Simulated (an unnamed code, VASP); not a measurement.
**Cross-check of TiO2 (Anatase) between VASP and the unnamed code**

Wanted: the spread between two codes on one cell, functional and k mesh. The cell is taken from a series of runs on this material, whose earlier steps may have relaxed, scaled, displaced or heated it; both programs get it as it stands.

Calculated with the unnamed code; plane waves, with VASP 6.6.1 beside it; PBE with D3(BJ).

### 1. Set-up

It takes space group I4_1/amd (No. 141, tetragonal). Conventional cell: a = 3.787 Å, b = 3.787 Å, c = 9.573 Å, α = 90.00°, β = 90.00°, γ = 90.00°. Nearest to Ti lie 6 O at 1.94 to 1.99 Å. Nearest to O lie 3 Ti at 1.94 to 1.99 Å. Farther neighbours and most contacts between anions are not listed.

### 2. VASP: zone-centre phonons, PBE with D3(BJ)

Second derivatives magnify differences that forces hide, and they need a tight electronic threshold.

Lines of VASP's logs that name or quote its potential files are left out.

INCAR

```
SYSTEM = TiO2
PREC = Accurate
ENCUT = 600
EDIFF = 1E-08
NELM = 120
ISMEAR = 0
SIGMA = 0.01
LREAL = .FALSE.
ALGO = Normal
GGA = PE
IVDW = 12
NBANDS = 30
LASPH = .TRUE.
LORBIT = 11
LWAVE = .FALSE.
LCHARG = .FALSE.
ISIF = 2
IBRION = 6
NFREE = 2
POTIM = 0.015
NSW = 1
GGA_COMPAT = .FALSE.
EFERMI = MIDGAP
KPAR = 2
```

POSCAR

```
TiO2
1.0
   -1.8935954352      1.8935954352      4.7862816674
    1.8935954352     -1.8935954352      4.7862816674
    1.8935954352      1.8935954352     -4.7862816674
Ti O
2 4
Direct
    0.0000000000      0.0000000000      0.0000000000
    0.7500000000      0.2500000000      0.5000000000
    0.2080867732      0.2080867732      0.0000000000
    0.9580867732      0.4580867732      0.5000000000
    0.5419132268      0.0419132268      0.5000000000
    0.7919132268      0.7919132268      0.0000000000
```

KPOINTS

```
Automatic mesh
0
Gamma
12 12 12
0 0 0
```

The projector-augmented-wave data sets are Ti_sv and O (PBE family, release 64).

Command:

```
$ mpirun -np 2 vasp_std
```

Numbers of over 12 decimals in the logs are rounded to 6 here.

Log:

```text
[banner, memory and clock lines left out]
running    2 mpi-ranks, on    1 nodes
 distrk:  each k-point on    1 cores,    2 groups
 distr:  one band on    1 cores,    1 groups

 POSCAR found type information on POSCAR TiO
 POSCAR found :  2 types and       6 ions
 LDA part: xc-table for (Slater+PW92), standard interpolation
 POSCAR, INCAR and KPOINTS ok, starting setup
 FFT: planning ... GRIDC
 FFT: planning ... GRID_SOFT
 FFT: planning ... GRID
 WAVECAR not read
 entering main loop
       N       E                     dE             d eps       ncg     rms          rms(c)
DAV:   1     0.713128901387E+03    0.71313E+03   -0.26827E+04  9780   0.205E+03
DAV:   2     0.517065243647E+02   -0.66142E+03   -0.62901E+03 10530   0.579E+02
DAV:   3    -0.655365048242E+02   -0.11724E+03   -0.11457E+03 14284   0.216E+02
DAV:   4    -0.708886586133E+02   -0.53522E+01   -0.53450E+01 14122   0.479E+01
DAV:   5    -0.711123151966E+02   -0.22366E+00   -0.22359E+00 13476   0.784E+00    0.320E+01
DAV:   6    -0.542882169914E+02    0.16824E+02   -0.10483E+02 12770   0.976E+01    0.116E+01
DAV:   7    -0.540212710353E+02    0.26695E+00   -0.15639E+01 12670   0.325E+01    0.846E+00
DAV:   8    -0.539036375058E+02    0.11763E+00   -0.26290E+00 11794   0.162E+01    0.316E+00
DAV:   9    -0.538510459536E+02    0.52592E-01   -0.54786E-01 14246   0.637E+00    0.109E+00
DAV:  10    -0.538563448596E+02   -0.52989E-02   -0.79841E-02 11104   0.233E+00    0.483E-01
DAV:  11    -0.538526912006E+02    0.36537E-02   -0.26253E-02 12854   0.104E+00    0.117E-01
DAV:  12    -0.538527048090E+02   -0.13608E-04   -0.26849E-03 10884   0.498E-01    0.773E-02
DAV:  13    -0.538526600892E+02    0.44720E-04   -0.19773E-04 11460   0.152E-01    0.196E-02
DAV:  14    -0.538526689682E+02   -0.88790E-05   -0.66974E-05 13636   0.680E-02    0.160E-02
DAV:  15    -0.538526671090E+02    0.18592E-05   -0.22397E-05 12326   0.433E-02    0.336E-03
DAV:  16    -0.538526670858E+02    0.23152E-07   -0.12027E-06 11952   0.111E-02    0.182E-03
DAV:  17    -0.538526670819E+02    0.39599E-08   -0.25380E-07 13406   0.500E-03    0.607E-04
DAV:  18    -0.538526670692E+02    0.12674E-07   -0.11473E-08  5980   0.104E-03    0.363E-04
DAV:  19    -0.538526670428E+02    0.26369E-07   -0.77437E-09  4938   0.577E-04    0.958E-05
DAV:  20    -0.538526670473E+02   -0.44283E-08   -0.14024E-09  4908   0.306E-04
   1 F= -.55197119E+02 E0= -.55197119E+02  d E =0.000000E+00
[... from here on, the cycles between the ionic steps are left out ...]
   2 F= -.55196695E+02 E0= -.55196695E+02  d E =0.000000E+00
   3 F= -.55196695E+02 E0= -.55196695E+02  d E =0.000000E+00
   4 F= -.55195328E+02 E0= -.55195328E+02  d E =0.000000E+00
   5 F= -.55195328E+02 E0= -.55195328E+02  d E =0.000000E+00
   6 F= -.55196743E+02 E0= -.55196743E+02  d E =0.000000E+00
   7 F= -.55196743E+02 E0= -.55196743E+02  d E =0.000000E+00
   8 F= -.55195453E+02 E0= -.55195453E+02  d E =0.000000E+00
   9 F= -.55195453E+02 E0= -.55195453E+02  d E =0.000000E+00
  10 F= -.55196042E+02 E0= -.55196042E+02  d E =0.000000E+00
 Finite differences progress:
  Degree of freedom:   5/  5
  Displacement:        1/  2
  Total:               9/ 10
 bond charge predicted
       N       E                     dE             d eps       ncg     rms          rms(c)
DAV:   1    -0.538484442680E+02    0.30453E-02   -0.40910E+00 17552   0.113E+01    0.294E-01
DAV:   2    -0.538516213910E+02   -0.31771E-02   -0.53004E-02 20944   0.228E+00    0.295E-01
DAV:   3    -0.538512793342E+02    0.34206E-03   -0.36501E-03 22354   0.636E-01    0.146E-01
DAV:   4    -0.538510525425E+02    0.22679E-03   -0.11387E-03 17740   0.287E-01    0.336E-02
DAV:   5    -0.538510639786E+02   -0.11436E-04   -0.20133E-04 20028   0.141E-01    0.202E-02
DAV:   6    -0.538510637323E+02    0.24631E-06   -0.25115E-05 21546   0.431E-02    0.108E-02
DAV:   7    -0.538510634562E+02    0.27603E-06   -0.59179E-06 23972   0.220E-02    0.436E-03
DAV:   8    -0.538510636326E+02   -0.17632E-06   -0.16954E-06 20122   0.101E-02    0.195E-03
DAV:   9    -0.538510635936E+02    0.38991E-07   -0.27282E-07 23878   0.509E-03    0.934E-04
DAV:  10    -0.538510636304E+02   -0.36790E-07   -0.10600E-07 15570   0.263E-03    0.605E-04
DAV:  11    -0.538510636326E+02   -0.22028E-08   -0.11021E-08  8400   0.139E-03
  11 F= -.55195415E+02 E0= -.55195415E+02  d E =0.000000E+00
 Finite differences progress:
  Degree of freedom:   5/  5
  Displacement:        2/  2
  Total:              10/ 10
```

Hardware: 2 MPI ranks of Intel Xeon at 2.80GHz (Skylake/Cascade Lake), shared host.

From OUTCAR (step 2):

```text
ion  position               nearest neighbor table
   1  0.000  0.000  0.000-   5 1.94   4 1.94   5 1.94   4 1.94   3 1.99   6 1.99
   2  0.750  0.250  0.500-   6 1.94   3 1.94   6 1.94   3 1.94   4 1.99   5 1.99
   3  0.208  0.208  0.000-   2 1.94   2 1.94   1 1.99
   4  0.958  0.458  0.500-   1 1.94   1 1.94   2 1.99
   5  0.542  0.042  0.500-   1 1.94   1 1.94   2 1.99
   6  0.792  0.792  0.000-   2 1.94   2 1.94   1 1.99

  LATTYP: Found a body centered tetragonal cell.
 ALAT       =     3.7871908704
 C/A-ratio  =     2.5276157612

 Subroutine GETGRP returns: Found 16 space group operations
 (whereof  8 operations were pure point group operations)

The static configuration has the point symmetry D_2d.
 The point group associated with its full space group is D_4h.

 Found    163 irreducible k-points:

   k-points           NKPTS =    163   k-points in BZ     NKDIM =    163   number of bands    NBANDS=     30

   dimension x,y,z NGX =    48 NGY =   48 NGZ =   48
   dimension x,y,z NGXF=    96 NGYF=   96 NGZF=   96

   ENCUT  =  600.0 eV  44.10 Ry    6.64 a.u.  10.95 10.95 10.95*2*pi/ulx,y,z

   NELECT =      48.0000    total number of electrons

 k-points in reciprocal lattice and weights: Automatic mesh
   0.00000000  0.00000000  0.00000000       0.001
   0.08333333 -0.00000000  0.00000000       0.005
   0.16666667  0.00000000  0.00000000       0.005
   0.25000000  0.00000000  0.00000000       0.005
   0.33333333  0.00000000  0.00000000       0.005
   0.41666667 -0.00000000  0.00000000       0.005
   0.50000000  0.00000000  0.00000000       0.002
   0.08333333  0.08333333  0.00000000       0.005
   0.16666667  0.08333333  0.00000000       0.009
[...]
-----------------------------------------------------------------------------------
    total drift:                                0.000000      0.000000      0.000024

  FREE ENERGIE OF THE ION-ELECTRON SYSTEM (eV)
  ---------------------------------------------------
  free  energy   TOTEN  =       -55.1954147787 eV

  energy  without entropy=      -55.1954147787  energy(sigma->0) =      -55.19541478

 Eigenvectors and eigenvalues of the dynamical matrix
 ----------------------------------------------------

   1 f  =   18.583834 THz   116.765673 2PiTHz  619.889979 cm-1    76.856527 meV
             X         Y         Z           dx          dy          dz
      0.000000  0.000000  0.000000    -0.009427   -0.040788   -0.000000
      0.000000  1.893595  2.393141     0.009427    0.040788    0.000000
      0.000000  0.000000  1.991924     0.021387   -0.681483   -0.000000
      0.000000  1.893595  4.385065     0.157506   -0.092534   -0.000000
     -0.000000  1.893595  0.401217    -0.021387    0.681483    0.000000
      0.000000  0.000000  7.580640    -0.157506    0.092534   -0.000000

   2 f  =   18.583834 THz   116.765673 2PiTHz  619.889979 cm-1    76.856527 meV
             X         Y         Z           dx          dy          dz
      0.000000  0.000000  0.000000    -0.040788    0.009427   -0.000000
      0.000000  1.893595  2.393141     0.040788   -0.009427    0.000000
      0.000000  0.000000  1.991924     0.092534    0.157506    0.000000
      0.000000  1.893595  4.385065     0.681483    0.021387   -0.000000
     -0.000000  1.893595  0.401217    -0.092534   -0.157506    0.000000
      0.000000  0.000000  7.580640    -0.681483   -0.021387   -0.000000

   3 f  =   15.922865 THz   100.046312 2PiTHz  531.129608 cm-1    65.851649 meV
             X         Y         Z           dx          dy          dz
      0.000000  0.000000  0.000000    -0.000000   -0.000000   -0.000000
      0.000000  1.893595  2.393141    -0.000000    0.000000   -0.000000
      0.000000  0.000000  1.991924     0.000000   -0.000000   -0.500000
      0.000000  1.893595  4.385065     0.000000   -0.000000    0.500000
     -0.000000  1.893595  0.401217    -0.000000   -0.000000   -0.500000
      0.000000  0.000000  7.580640    -0.000000    0.000000    0.500000

   4 f  =   15.182794 THz    95.396310 2PiTHz  506.443506 cm-1    62.790964 meV
             X         Y         Z           dx          dy          dz
      0.000000  0.000000  0.000000     0.000000   -0.000000   -0.000000
      0.000000  1.893595  2.393141     0.000000    0.000000   -0.000000
      0.000000  0.000000  1.991924     0.000000    0.000000    0.500000
      0.000000  1.893595  4.385065    -0.000000   -0.000000    0.500000
     -0.000000  1.893595  0.401217     0.000000    0.000000   -0.500000
      0.000000  0.000000  7.580640    -0.000000    0.000000   -0.500000

   5 f  =   14.704119 THz    92.388706 2PiTHz  490.476622 cm-1    60.811323 meV
             X         Y         Z           dx          dy          dz
      0.000000  0.000000  0.000000     0.000000   -0.000000    0.034527
      0.000000  1.893595  2.393141     0.000000    0.000000   -0.034527
      0.000000  0.000000  1.991924     0.000000   -0.000000    0.499404
      0.000000  1.893595  4.385065    -0.000000    0.000000   -0.499404
     -0.000000  1.893595  0.401217     0.000000   -0.000000   -0.499404
      0.000000  0.000000  7.580640    -0.000000    0.000000    0.499404

   6 f  =   12.683174 THz    79.690734 2PiTHz  423.065155 cm-1    52.453370 meV
             X         Y         Z           dx          dy          dz
      0.000000  0.000000  0.000000    -0.024417    0.110478   -0.000000
      0.000000  1.893595  2.393141    -0.024417    0.110478    0.000000
      0.000000  0.000000  1.991924    -0.083413   -0.567509    0.000000
      0.000000  1.893595  4.385065     0.125426    0.377416   -0.000000
     -0.000000  1.893595  0.401217    -0.083413   -0.567509   -0.000000
      0.000000  0.000000  7.580640     0.125426    0.377416   -0.000000

   7 f  =   12.683174 THz    79.690734 2PiTHz  423.065155 cm-1    52.453370 meV
             X         Y         Z           dx          dy          dz
      0.000000  0.000000  0.000000    -0.110478   -0.024417   -0.000000
      0.000000  1.893595  2.393141    -0.110478   -0.024417    0.000000
      0.000000  0.000000  1.991924    -0.377416    0.125426    0.000000
      0.000000  1.893595  4.385065     0.567509   -0.083413   -0.000000
     -0.000000  1.893595  0.401217    -0.377416    0.125426   -0.000000
      0.000000  0.000000  7.580640     0.567509   -0.083413    0.000000

   8 f  =   11.207214 THz    70.417004 2PiTHz  373.832431 cm-1    46.349293 meV
             X         Y         Z           dx          dy          dz
      0.000000  0.000000  0.000000     0.000000    0.000000   -0.706263
      0.000000  1.893595  2.393141     0.000000    0.000000    0.706263
      0.000000  0.000000  1.991924     0.000000   -0.000000    0.024414
      0.000000  1.893595  4.385065    -0.000000    0.000000   -0.024414
     -0.000000  1.893595  0.401217    -0.000000   -0.000000   -0.024414
      0.000000  0.000000  7.580640    -0.000000   -0.000000    0.024414

   9 f  =    9.601256 THz    60.326468 2PiTHz  320.263415 cm-1    39.707585 meV
             X         Y         Z           dx          dy          dz
      0.000000  0.000000  0.000000    -0.000000   -0.000000   -0.447633
      0.000000  1.893595  2.393141    -0.000000   -0.000000   -0.447633
      0.000000  0.000000  1.991924     0.000000    0.000000    0.387056
      0.000000  1.893595  4.385065     0.000000   -0.000000    0.387056
     -0.000000  1.893595  0.401217     0.000000    0.000000    0.387056
      0.000000  0.000000  7.580640    -0.000000    0.000000    0.387056

  10 f  =    6.780727 THz    42.604566 2PiTHz  226.180717 cm-1    28.042822 meV
             X         Y         Z           dx          dy          dz
      0.000000  0.000000  0.000000    -0.431049    0.049484   -0.000000
      0.000000  1.893595  2.393141    -0.431049    0.049484    0.000000
      0.000000  0.000000  1.991924     0.496899   -0.028303    0.000000
      0.000000  1.893595  4.385065     0.246545   -0.057044   -0.000000
     -0.000000  1.893595  0.401217     0.496899   -0.028303   -0.000000
      0.000000  0.000000  7.580640     0.246545   -0.057044   -0.000000

  11 f  =    6.780727 THz    42.604566 2PiTHz  226.180717 cm-1    28.042822 meV
             X         Y         Z           dx          dy          dz
      0.000000  0.000000  0.000000     0.049484    0.431049    0.000000
      0.000000  1.893595  2.393141     0.049484    0.431049    0.000000
      0.000000  0.000000  1.991924    -0.057044   -0.246545    0.000000
      0.000000  1.893595  4.385065    -0.028303   -0.496899   -0.000000
     -0.000000  1.893595  0.401217    -0.057044   -0.246545    0.000000
      0.000000  0.000000  7.580640    -0.028303   -0.496899    0.000000

  12 f  =    5.066064 THz    31.831020 2PiTHz  168.985709 cm-1    20.951548 meV
             X         Y         Z           dx          dy          dz
      0.000000  0.000000  0.000000    -0.073306    0.003117    0.000000
      0.000000  1.893595  2.393141     0.073306   -0.003117   -0.000000
      0.000000  0.000000  1.991924     0.695667   -0.004203    0.000000
      0.000000  1.893595  4.385065    -0.098847    0.029579   -0.000000
     -0.000000  1.893595  0.401217    -0.695667    0.004203    0.000000
      0.000000  0.000000  7.580640     0.098847   -0.029579    0.000000

  13 f  =    5.066064 THz    31.831020 2PiTHz  168.985709 cm-1    20.951548 meV
             X         Y         Z           dx          dy          dz
      0.000000  0.000000  0.000000    -0.003117   -0.073306   -0.000000
      0.000000  1.893595  2.393141     0.003117    0.073306   -0.000000
      0.000000  0.000000  1.991924     0.029579    0.098847   -0.000000
      0.000000  1.893595  4.385065    -0.004203   -0.695667   -0.000000
     -0.000000  1.893595  0.401217    -0.029579   -0.098847   -0.000000
      0.000000  0.000000  7.580640     0.004203    0.695667   -0.000000
    [... 42 further lines ...]
      0.000000  1.893595  4.385065    -0.048700    0.313160    0.000000
     -0.000000  1.893595  0.401217    -0.048656    0.313440    0.000000
      0.000000  0.000000  7.580640    -0.048700    0.313160    0.000000

 ELASTIC MODULI CONTR FROM IONIC RELAXATION (kBar)
 Direction    XX          YY          ZZ          XY          YZ          ZX
 --------------------------------------------------------------------------------
 XX       -1184.7706   1179.0431     75.9499      0.0000      0.0000      0.0000
 YY        1179.0431  -1184.7706     75.9499      0.0000     -0.0000      0.0000
 ZZ          75.9499     75.9499  -2014.2869      0.0000     -0.0000     -0.0000
 XY           0.0000      0.0000      0.0000      0.0000      0.0000      0.0000
 YZ           0.0000     -0.0000     -0.0000      0.0000   -542.6571     -0.0000
 ZX           0.0000      0.0000     -0.0000      0.0000     -0.0000   -542.6570
 --------------------------------------------------------------------------------

 total charge
# of ion       s       p       d       tot
------------------------------------------
    1        2.224   6.296   1.745  10.265
    2        2.224   6.296   1.745  10.265
    3        1.569   3.505   0.000   5.074
    4        1.569   3.505   0.000   5.074
    5        1.569   3.505   0.000   5.074
    6        1.569   3.505   0.000   5.074
--------------------------------------------------
tot         10.722  26.613   3.491  40.826
```

CONTCAR:

```
TiO2
   1.00000000000000
    -1.8935954352000000    1.8935954352000000    4.7862816673999999
     1.8935954352000000   -1.8935954352000000    4.7862816673999999
     1.8935954352000000    1.8935954352000000   -4.7862816673999999
  Ti              O
     2     4
Direct
     0.0000000000000000    0.0000000000000000    0.0000000000000000
     0.7500000000000000    0.2500000000000000    0.5000000000000000
     0.2065197947977309    0.2065197947977309    0.0000000000000000
     0.9580867732000016    0.4580867732000016    0.5000000000000000
     0.5419132267999984    0.0419132267999984    0.5000000000000000
     0.7919132267999984    0.7919132267999984    0.0000000000000000
```

The last energy, forces, stress and levels in OUTCAR belong to the last displaced cell, not to the cell of POSCAR.

Levels, forces or a CONTCAR printed for this step are those of its last displaced cell, not of the structure at rest.

[end of part 1 of 2]

[Lines on the potential files, build, host, timing and source positions are cut from VASP's logs without a mark.]

[Logs are printed without paths, hosts, clocks, repeated set-up lines and the standing remarks that a program may print on its own settings, such as how far it seeks lower states.]

[Hosts, paths, dates, database ids (printed as entryN), source tags and the programs' standing remarks are cut or masked in the printed files.]

[VASP runs that did not converge can be left out without a line of their own.]
